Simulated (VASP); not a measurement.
# SiNi: structure and properties in VASP, part 5 of 8

How well does PBE + U reproduce what experiment finds for SiNi? The cell is relaxed first, and properties follow on it. The start is a cell from a database of measured crystal structures.

VASP 6.6.1; PBE, DFT+U (Ni d 4 eV), spin-polarised from a ferromagnetic start; plane waves and PAW (Si, Ni).

Still holding for the runs below: The k-mesh is coarse for a metal. A U on the itinerant d states of such a compound is hard to justify; it moves the bands at the Fermi level.

So far. Step 3 (Second relaxation): It ends with a largest force of 0.008 eV/Å and a pressure of 0.05 GPa. The volume moved by only 0.09 %, so the volume is settled. Step 4 (Single point with fields (PBE + U)): In this run the pressure is 0.05 GPa, small enough to go on. The relaxed cell has a, b, c = 5.096, 3.329, 5.552 Å (conventional setting).

## (5) Bands along the symmetry lines (PBE + U)

Levels along the symmetry lines show where the bands peak and cross; KPOINTS_OPT computes them in the converged potential.

INCAR

```
SYSTEM = SiNi
PREC = Accurate
ENCUT = 400
EDIFF = 1E-06
NELM = 100
ISMEAR = 0
SIGMA = 0.05
LREAL = .FALSE.
ALGO = Normal
GGA = PE
NBANDS = 55
ISPIN = 2
MAGMOM = 0 0 0 0 1 1 1 1
LDAU = .TRUE.
LDAUTYPE = 2
LDAUL = -1 2
LDAUU = 0 4
LDAUJ = 0 0
LDAUPRINT = 1
LASPH = .TRUE.
LMAXMIX = 4
LORBIT = 11
LWAVE = .FALSE.
LCHARG = .FALSE.
KPAR = 4
```

POSCAR

```
SiNi
1.0
    5.0957306510      0.0000000000      0.0000000000
    0.0000000000      3.3289699023      0.0000000000
    0.0000000000      0.0000000000      5.5518932341
Si Ni
4 4
Direct
    0.3196846289      0.7500000000      0.0846332102
    0.1803153711      0.2500000000      0.5846332102
    0.8196846289      0.7500000000      0.4153667898
    0.6803153711      0.2500000000      0.9153667898
    0.0089896361      0.2500000000      0.1884741012
    0.4910103639      0.7500000000      0.6884741012
    0.5089896361      0.2500000000      0.3115258988
    0.9910103639      0.7500000000      0.8115258988
```

KPOINTS

```
Automatic mesh
0
Gamma
5 7 4
0 0 0
```

KPOINTS_OPT

```
Line mode
12
Line-mode
Reciprocal
  0.00000000   0.00000000   0.00000000 GAMMA
  0.00000000  -0.50000000   0.00000000 X

  0.00000000  -0.50000000   0.00000000 X
 -0.50000000  -0.50000000   0.00000000 S

 -0.50000000  -0.50000000   0.00000000 S
 -0.50000000   0.00000000   0.00000000 Y

 -0.50000000   0.00000000   0.00000000 Y
  0.00000000   0.00000000   0.00000000 GAMMA

  0.00000000   0.00000000   0.00000000 GAMMA
  0.00000000   0.00000000  -0.50000000 Z

  0.00000000   0.00000000  -0.50000000 Z
  0.00000000  -0.50000000  -0.50000000 U

  0.00000000  -0.50000000  -0.50000000 U
 -0.50000000  -0.50000000  -0.50000000 R

 -0.50000000  -0.50000000  -0.50000000 R
 -0.50000000   0.00000000  -0.50000000 T

 -0.50000000   0.00000000  -0.50000000 T
  0.00000000   0.00000000  -0.50000000 Z

 -0.50000000   0.00000000   0.00000000 Y
 -0.50000000   0.00000000  -0.50000000 T

  0.00000000  -0.50000000  -0.50000000 U
  0.00000000  -0.50000000   0.00000000 X

 -0.50000000  -0.50000000   0.00000000 S
 -0.50000000  -0.50000000  -0.50000000 R
```

Potentials, in the order of the species: Si and Ni (PBE family, release 64).

Launch:

```sh
> mpirun -np 4 vasp_std
```

Output:

```text
[... set-up lines as in an earlier step ...]
 entering main loop
       N       E                     dE             d eps       ncg     rms          rms(c)
DAV:   1     0.359075403638E+03    0.35908E+03   -0.18483E+04  7928   0.999E+02
DAV:   2     0.398474691910E+00   -0.35868E+03   -0.32629E+03  7928   0.254E+02
DAV:   3    -0.397536446849E+02   -0.40152E+02   -0.37711E+02  8886   0.924E+01
DAV:   4    -0.408861575807E+02   -0.11325E+01   -0.11276E+01  9169   0.162E+01
DAV:   5    -0.409079754502E+02   -0.21818E-01   -0.21814E-01  9409   0.199E+00    0.249E+01
DAV:   6    -0.454891448190E+02   -0.45812E+01   -0.32475E+01  9610   0.864E+01    0.240E+01
DAV:   7    -0.379604185473E+02    0.75287E+01   -0.15289E+01  9766   0.564E+01    0.513E+00
DAV:   8    -0.379984223302E+02   -0.38004E-01   -0.70508E-01 11130   0.569E+00    0.303E+00
DAV:   9    -0.379643555603E+02    0.34067E-01   -0.12314E-01 10283   0.346E+00    0.106E+00
DAV:  10    -0.379656740478E+02   -0.13185E-02   -0.12398E-02 11213   0.992E-01    0.466E-01
DAV:  11    -0.379664388143E+02   -0.76477E-03   -0.33188E-03 10229   0.325E-01    0.206E-01
DAV:  12    -0.379667596940E+02   -0.32088E-03   -0.80263E-04 10147   0.282E-01    0.950E-02
DAV:  13    -0.379668167775E+02   -0.57084E-04   -0.26194E-04  9463   0.145E-01    0.279E-02
DAV:  14    -0.379668175855E+02   -0.80803E-06   -0.31515E-05  9416   0.406E-02    0.148E-02
DAV:  15    -0.379668178085E+02   -0.22299E-06   -0.21958E-06  6712   0.112E-02
   1 F= -.37966818E+02 E0= -.37966804E+02  d E =-.283485E-04  mag=    -0.0003
 Start KPOINTS_OPT (optional k-point list driver)
k-point batch [1-36\144]
       N       E                     dE             ncg
DAV:   1     0.265910735465E+05   -0.19328E+05     7943
DAV:   2     0.140332224777E+05   -0.12558E+05     7928
DAV:   3     0.126175989615E+05   -0.14156E+04     8801
DAV:   4     0.125787269864E+05   -0.38872E+02     9176
DAV:   5     0.125779454626E+05   -0.78152E+00    10558
DAV:   6     0.125779315433E+05   -0.13919E-01     9340
DAV:   7     0.125779306075E+05   -0.93576E-03    11497
DAV:   8     0.125779306034E+05   -0.40844E-05     7285
DAV:   9     0.125779306032E+05   -0.23969E-06     6154
[...]
k-point batch [109-144\144]
       N       E                     dE             ncg
DAV:   1     0.268144283439E+05   -0.26110E+05     7920
DAV:   2     0.141029793040E+05   -0.12711E+05     7928
DAV:   3     0.126542192813E+05   -0.14488E+04     8898
DAV:   4     0.126147915692E+05   -0.39428E+02     9309
DAV:   5     0.126139950221E+05   -0.79655E+00    10728
DAV:   6     0.126139821616E+05   -0.12860E-01     9328
DAV:   7     0.126139813159E+05   -0.84568E-03    11583
DAV:   8     0.126139813110E+05   -0.48768E-05     7259
DAV:   9     0.126139813107E+05   -0.33754E-06     6267
```

Wall time 1.9 min (4 MPI ranks of AMD EPYC 9R45, shared host); peak memory 1.7 GiB; 6.6 min of CPU time.

OUTCAR, selected parts (step 5):

```text
   k-points           NKPTS =     36   k-points in BZ     NKDIM =     36   number of bands    NBANDS=     55

   NELECT =      56.0000    total number of electrons

atom =   5  type =  2  l = 2

 onsite density matrix

spin component  1

  0.8657  0.0309 -0.0000  0.0000  0.0000
  0.0309  0.8356  0.0000 -0.0000  0.0000
 -0.0000  0.0000  0.8817 -0.0206  0.0167
  0.0000 -0.0000 -0.0206  0.8756 -0.0176
  0.0000  0.0000  0.0167 -0.0176  0.8909

spin component  2

  0.8657  0.0309 -0.0000  0.0000  0.0000
  0.0309  0.8355  0.0000 -0.0000  0.0000
 -0.0000  0.0000  0.8817 -0.0206  0.0167
  0.0000 -0.0000 -0.0206  0.8756 -0.0176
  0.0000  0.0000  0.0167 -0.0176  0.8909

 occupancies and eigenvectors

  o =  0.8162  v =  0.0000  0.0000  0.0000  0.0000  0.0000 -0.5299  0.8480 -0.0000  0.0000  0.0000      0.0000  0.0000  0.0000  0.0000  0.0000  0.0000  0.0000  0.0000  0.0000  0.0000
  o =  0.8163  v = -0.5301  0.8479 -0.0000  0.0000  0.0000  0.0000  0.0000  0.0000  0.0000  0.0000      0.0000  0.0000  0.0000  0.0000  0.0000  0.0000  0.0000  0.0000  0.0000  0.0000
  o =  0.8576  v =  0.0000  0.0000  0.0000  0.0000  0.0000  0.0000  0.0000 -0.5939 -0.7955 -0.1207      0.0000  0.0000  0.0000  0.0000  0.0000  0.0000  0.0000  0.0000  0.0000  0.0000
  o =  0.8576  v =  0.0000  0.0000 -0.5926 -0.7961 -0.1224  0.0000  0.0000  0.0000  0.0000  0.0000      0.0000  0.0000  0.0000  0.0000  0.0000  0.0000  0.0000  0.0000  0.0000  0.0000
  o =  0.8709  v =  0.0000  0.0000  0.0000  0.0000  0.0000  0.0000 -0.0000 -0.5742  0.3140  0.7561      0.0000  0.0000  0.0000  0.0000  0.0000  0.0000  0.0000  0.0000  0.0000  0.0000
  o =  0.8710  v =  0.0000 -0.0000 -0.5755  0.3122  0.7559  0.0000  0.0000  0.0000  0.0000  0.0000      0.0000  0.0000  0.0000  0.0000  0.0000  0.0000  0.0000  0.0000  0.0000  0.0000
  o =  0.8850  v =  0.0000  0.0000  0.0000  0.0000  0.0000 -0.8480 -0.5299  0.0000 -0.0000 -0.0000      0.0000  0.0000  0.0000  0.0000  0.0000  0.0000  0.0000  0.0000  0.0000  0.0000
  o =  0.8850  v = -0.8479 -0.5301  0.0000 -0.0000 -0.0000  0.0000  0.0000  0.0000  0.0000  0.0000      0.0000  0.0000  0.0000  0.0000  0.0000  0.0000  0.0000  0.0000  0.0000  0.0000
  o =  0.9197  v =  0.0000  0.0000  0.0000  0.0000  0.0000  0.0000 -0.0000  0.5636 -0.5183  0.6432      0.0000  0.0000  0.0000  0.0000  0.0000  0.0000  0.0000  0.0000  0.0000  0.0000
  o =  0.9197  v =  0.0000 -0.0000  0.5635 -0.5184  0.6432  0.0000  0.0000  0.0000  0.0000  0.0000      0.0000  0.0000  0.0000  0.0000  0.0000  0.0000  0.0000  0.0000  0.0000  0.0000

atom =   6  type =  2  l = 2

 onsite density matrix

spin component  1

  0.8657 -0.0309  0.0000 -0.0000 -0.0000
 -0.0309  0.8356  0.0000 -0.0000 -0.0000
  0.0000  0.0000  0.8817  0.0206  0.0167
 -0.0000 -0.0000  0.0206  0.8756  0.0176
 -0.0000 -0.0000  0.0167  0.0176  0.8909

spin component  2

  0.8657 -0.0309  0.0000 -0.0000 -0.0000
 -0.0309  0.8355  0.0000 -0.0000 -0.0000
  0.0000  0.0000  0.8817  0.0206  0.0167
 -0.0000 -0.0000  0.0206  0.8756  0.0176
 -0.0000 -0.0000  0.0167  0.0176  0.8909

 occupancies and eigenvectors

  o =  0.8162  v =  0.0000  0.0000  0.0000  0.0000  0.0000  0.5299  0.8480 -0.0000  0.0000  0.0000      0.0000  0.0000  0.0000  0.0000  0.0000  0.0000  0.0000  0.0000  0.0000  0.0000
  o =  0.8163  v =  0.5301  0.8479 -0.0000  0.0000  0.0000  0.0000  0.0000  0.0000  0.0000  0.0000      0.0000  0.0000  0.0000  0.0000  0.0000  0.0000  0.0000  0.0000  0.0000  0.0000
  o =  0.8576  v =  0.0000  0.0000  0.0000  0.0000  0.0000  0.0000  0.0000 -0.5939  0.7955 -0.1207      0.0000  0.0000  0.0000  0.0000  0.0000  0.0000  0.0000  0.0000  0.0000  0.0000
  o =  0.8576  v =  0.0000  0.0000 -0.5926  0.7961 -0.1224  0.0000  0.0000  0.0000  0.0000  0.0000      0.0000  0.0000  0.0000  0.0000  0.0000  0.0000  0.0000  0.0000  0.0000  0.0000
  o =  0.8709  v =  0.0000  0.0000  0.0000  0.0000  0.0000  0.0000  0.0000  0.5742  0.3140 -0.7561      0.0000  0.0000  0.0000  0.0000  0.0000  0.0000  0.0000  0.0000  0.0000  0.0000
[...]
o =  0.8163  v =  0.5301  0.8479 -0.0000  0.0000 -0.0000  0.0000  0.0000  0.0000  0.0000  0.0000      0.0000  0.0000  0.0000  0.0000  0.0000  0.0000  0.0000  0.0000  0.0000  0.0000
  o =  0.8576  v =  0.0000  0.0000  0.0000  0.0000  0.0000  0.0000 -0.0000 -0.5939  0.7955 -0.1207      0.0000  0.0000  0.0000  0.0000  0.0000  0.0000  0.0000  0.0000  0.0000  0.0000
  o =  0.8576  v =  0.0000 -0.0000 -0.5926  0.7961 -0.1224  0.0000  0.0000  0.0000  0.0000  0.0000      0.0000  0.0000  0.0000  0.0000  0.0000  0.0000  0.0000  0.0000  0.0000  0.0000
  o =  0.8709  v =  0.0000  0.0000  0.0000  0.0000  0.0000  0.0000  0.0000 -0.5742 -0.3140  0.7561      0.0000  0.0000  0.0000  0.0000  0.0000  0.0000  0.0000  0.0000  0.0000  0.0000
  o =  0.8710  v =  0.0000  0.0000 -0.5755 -0.3122  0.7559  0.0000  0.0000  0.0000  0.0000  0.0000      0.0000  0.0000  0.0000  0.0000  0.0000  0.0000  0.0000  0.0000  0.0000  0.0000
  o =  0.8850  v =  0.0000  0.0000  0.0000  0.0000  0.0000 -0.8480  0.5299 -0.0000  0.0000 -0.0000      0.0000  0.0000  0.0000  0.0000  0.0000  0.0000  0.0000  0.0000  0.0000  0.0000
  o =  0.8850  v = -0.8479  0.5301 -0.0000  0.0000 -0.0000  0.0000  0.0000  0.0000  0.0000  0.0000      0.0000  0.0000  0.0000  0.0000  0.0000  0.0000  0.0000  0.0000  0.0000  0.0000
  o =  0.9197  v =  0.0000  0.0000  0.0000  0.0000  0.0000  0.0000  0.0000  0.5636  0.5183  0.6432      0.0000  0.0000  0.0000  0.0000  0.0000  0.0000  0.0000  0.0000  0.0000  0.0000
  o =  0.9197  v =  0.0000  0.0000  0.5635  0.5184  0.6432  0.0000  0.0000  0.0000  0.0000  0.0000      0.0000  0.0000  0.0000  0.0000  0.0000  0.0000  0.0000  0.0000  0.0000  0.0000

atom =   8  type =  2  l = 2

 onsite density matrix

spin component  1

  0.8657  0.0309 -0.0000  0.0000  0.0000
  0.0309  0.8356  0.0000  0.0000 -0.0000
 -0.0000  0.0000  0.8817 -0.0206  0.0167
  0.0000  0.0000 -0.0206  0.8756 -0.0176
  0.0000 -0.0000  0.0167 -0.0176  0.8909

spin component  2

  0.8657  0.0309 -0.0000  0.0000  0.0000
  0.0309  0.8355  0.0000  0.0000 -0.0000
 -0.0000  0.0000  0.8817 -0.0206  0.0167
  0.0000  0.0000 -0.0206  0.8756 -0.0176
  0.0000 -0.0000  0.0167 -0.0176  0.8909

 occupancies and eigenvectors

 E-fermi :  10.4896

 spin component 1
 k-point     1 :       0.0000    0.0000    0.0000
  band No.  band energies     occupation
    ...
     24       8.0919      1.00000
     25       8.5230      1.00000
     26       9.1202      1.00000
     27       9.3454      1.00000
     28       9.6215      1.00000
     29      11.1654      0.00000
     30      11.7605      0.00000
     31      14.0755      0.00000
     32      14.7040      0.00000
     33      14.7107      0.00000
    ...

 k-point     2 :       0.2000    0.0000    0.0000
  band No.  band energies     occupation
    ...
     24       8.1484      1.00000
     25       8.3152      1.00000
     26       8.7770      1.00000
     27       9.5264      1.00000
     28      10.1059      1.00000
     29      12.2927      0.00000
     30      12.3182      0.00000
     31      13.6414      0.00000
     32      14.6989      0.00000
     33      14.9255      0.00000
    ...

  Total        0.0237929      0.0394538      0.0052922      0.0000000      0.0000000      0.0000000
  in kB        0.4047627      0.6711847      0.0900300      0.0000000      0.0000000      0.0000000
  external PRESSURE =       0.3886591 kB  Pullay stress =       0.0000000 kB

 POSITION                                       TOTAL-FORCE (eV/Angst)
 -----------------------------------------------------------------------------------
      1.62903      2.49673      0.46987         0.005467      0.000000      0.006203
      0.91884      0.83224      3.24582        -0.005467      0.000000      0.006203
      4.17689      2.49673      2.30607         0.005467     -0.000000     -0.006203
      3.46670      0.83224      5.08202        -0.005467     -0.000000     -0.006203
      0.04581      0.83224      1.04639        -0.001001     -0.000000     -0.004866
      2.50206      2.49673      3.82233         0.001001      0.000000     -0.004866
      2.59367      0.83224      1.72956        -0.001001      0.000000      0.004866
      5.04992      2.49673      4.50551         0.001001      0.000000      0.004866
 -----------------------------------------------------------------------------------
    total drift:                                0.000000      0.000000     -0.000000

  FREE ENERGIE OF THE ION-ELECTRON SYSTEM (eV)
  ---------------------------------------------------
  free  energy   TOTEN  =       -37.9668178085 eV

  energy  without entropy=      -37.9667894600  energy(sigma->0) =      -37.96680363

[... 10 parts as in an earlier step ...]

[... 12 further parts left out ...]
```

This step gave:

```yaml
bands: 55
pressure: 0.03887 GPa
```

Both spin channels agree. The electronic bands at the labelled points (eV, zero at the Fermi level; # counts the bands kept):

| point | #25 | #26 | #27 | #28 | #29 | #30 | #31 | #32 |
| --- | --- | --- | --- | --- | --- | --- | --- | --- |
| Γ | -1.97 | -1.37 | -1.14 | -0.87 | 0.68 | 1.27 | 3.59 | 4.21 |
| 0.45 of the way | -2.11 | -1.29 | -1.18 | -0.77 | 0.50 | 0.78 | 1.63 | 1.65 |
| X | -2.28 | -2.28 | -1.41 | -1.41 | -0.80 | -0.80 | 2.19 | 2.19 |
| 0.55 of the way | -2.12 | -2.12 | -1.84 | -1.84 | 0.11 | 0.11 | 1.04 | 1.04 |
| S | -1.96 | -1.96 | -1.96 | -1.96 | 0.48 | 0.48 | 0.48 | 0.48 |
| 0.45 of the way | -1.75 | -1.75 | -1.30 | -1.30 | 1.49 | 1.49 | 1.82 | 1.82 |
| Y | -2.31 | -2.31 | 1.16 | 1.16 | 1.31 | 1.31 | 3.97 | 3.97 |
| 0.55 of the way | -2.22 | -1.79 | -0.86 | -0.26 | 1.92 | 2.09 | 3.02 | 4.18 |
| Γ | -1.97 | -1.37 | -1.14 | -0.87 | 0.68 | 1.27 | 3.59 | 4.21 |
| 0.55 of the way | -1.75 | -1.60 | -1.17 | -0.07 | 1.09 | 2.21 | 2.46 | 3.50 |
| Z | -1.59 | -1.59 | -0.28 | -0.28 | 1.13 | 1.13 | 3.44 | 3.44 |
| 0.45 of the way | -1.67 | -1.67 | -1.00 | -1.00 | 0.38 | 0.38 | 2.79 | 2.79 |
| U | -2.35 | -2.35 | -1.94 | -1.94 | 0.16 | 0.16 | 1.33 | 1.33 |
| 0.55 of the way | -2.34 | -2.34 | -2.32 | -2.32 | 1.48 | 1.48 | 2.27 | 2.27 |
| R | -2.32 | -2.32 | -2.32 | -2.32 | 2.74 | 2.74 | 2.74 | 2.74 |
| 0.55 of the way | -1.00 | -1.00 | -0.04 | -0.04 | 0.76 | 0.76 | 1.46 | 1.46 |
| T | -0.86 | -0.86 | 0.83 | 0.83 | 2.49 | 2.49 | 2.95 | 2.95 |
| 0.55 of the way | -1.04 | -1.04 | -0.25 | -0.25 | 1.50 | 1.50 | 2.95 | 2.95 |
| Z | -1.59 | -1.59 | -0.28 | -0.28 | 1.13 | 1.13 | 3.44 | 3.44 |
| jump to Y | -2.31 | -2.31 | 1.16 | 1.16 | 1.31 | 1.31 | 3.97 | 3.97 |
| 0.55 of the way | -1.78 | -1.78 | 1.16 | 1.16 | 1.79 | 1.79 | 3.29 | 3.29 |
| T | -0.86 | -0.86 | 0.83 | 0.83 | 2.49 | 2.49 | 2.95 | 2.95 |
| jump to U | -2.35 | -2.35 | -1.94 | -1.94 | 0.16 | 0.16 | 1.33 | 1.33 |
| 0.45 of the way | -2.32 | -2.32 | -1.74 | -1.74 | -0.29 | -0.29 | 1.60 | 1.60 |
| X | -2.28 | -2.28 | -1.41 | -1.41 | -0.80 | -0.80 | 2.19 | 2.19 |
| jump to S | -1.96 | -1.96 | -1.96 | -1.96 | 0.48 | 0.48 | 0.48 | 0.48 |

Of the projections kept (Si, Ni), the largest for each band there; the rest of the weight can lie on other orbitals:

| point | #25 | #26 | #27 | #28 | #29 | #30 | #31 | #32 |
| --- | --- | --- | --- | --- | --- | --- | --- | --- |
| Γ | Ni 0.79 | Ni 0.93 | Ni 0.84 | Si 0.54 | Ni 0.83 | Ni 0.72 | Si 0.55 | Si 0.51 |
| X | Ni 0.85 | Ni 0.85 | Ni 0.80 | Ni 0.80 | Ni 0.92 | Ni 0.92 | Ni 0.73 | Ni 0.73 |
| S | Ni 0.92 | Ni 0.92 | Ni 0.92 | Ni 0.92 | Ni 0.81 | Ni 0.81 | Ni 0.81 | Ni 0.81 |
| Y | Ni 1.00 | Ni 1.00 | Ni 0.65 | Ni 0.65 | Ni 0.59 | Ni 0.59 | Si 0.55 | Si 0.55 |
| Γ | Ni 0.79 | Ni 0.93 | Ni 0.84 | Si 0.54 | Ni 0.83 | Ni 0.72 | Si 0.55 | Si 0.51 |
| Z | Ni 0.86 | Ni 0.86 | Ni 0.79 | Ni 0.79 | Ni 0.60 | Ni 0.60 | Si 0.50 | Si 0.50 |

There is no gap at this level.

Of the bands kept, 4 cross the Fermi level on this path.

(Continued in part 6 of 8.)

[Lines on the potential files, build, host, timing and source positions are cut from VASP's logs without a mark.]

[Logs are printed without paths, hosts, clocks, repeated set-up lines and the standing remarks that a program may print on its own settings, such as how far it seeks lower states.]

[Hosts, paths, dates, database ids (printed as entryN), source tags and the programs' standing remarks are cut or masked in the printed files.]

[A measured line is paired with the nearest computed mode of its activity, which favours agreement.]

[In band tables of VASP the shares of atoms and orbitals are scaled to a sum of 1 inside the atoms' spheres.]
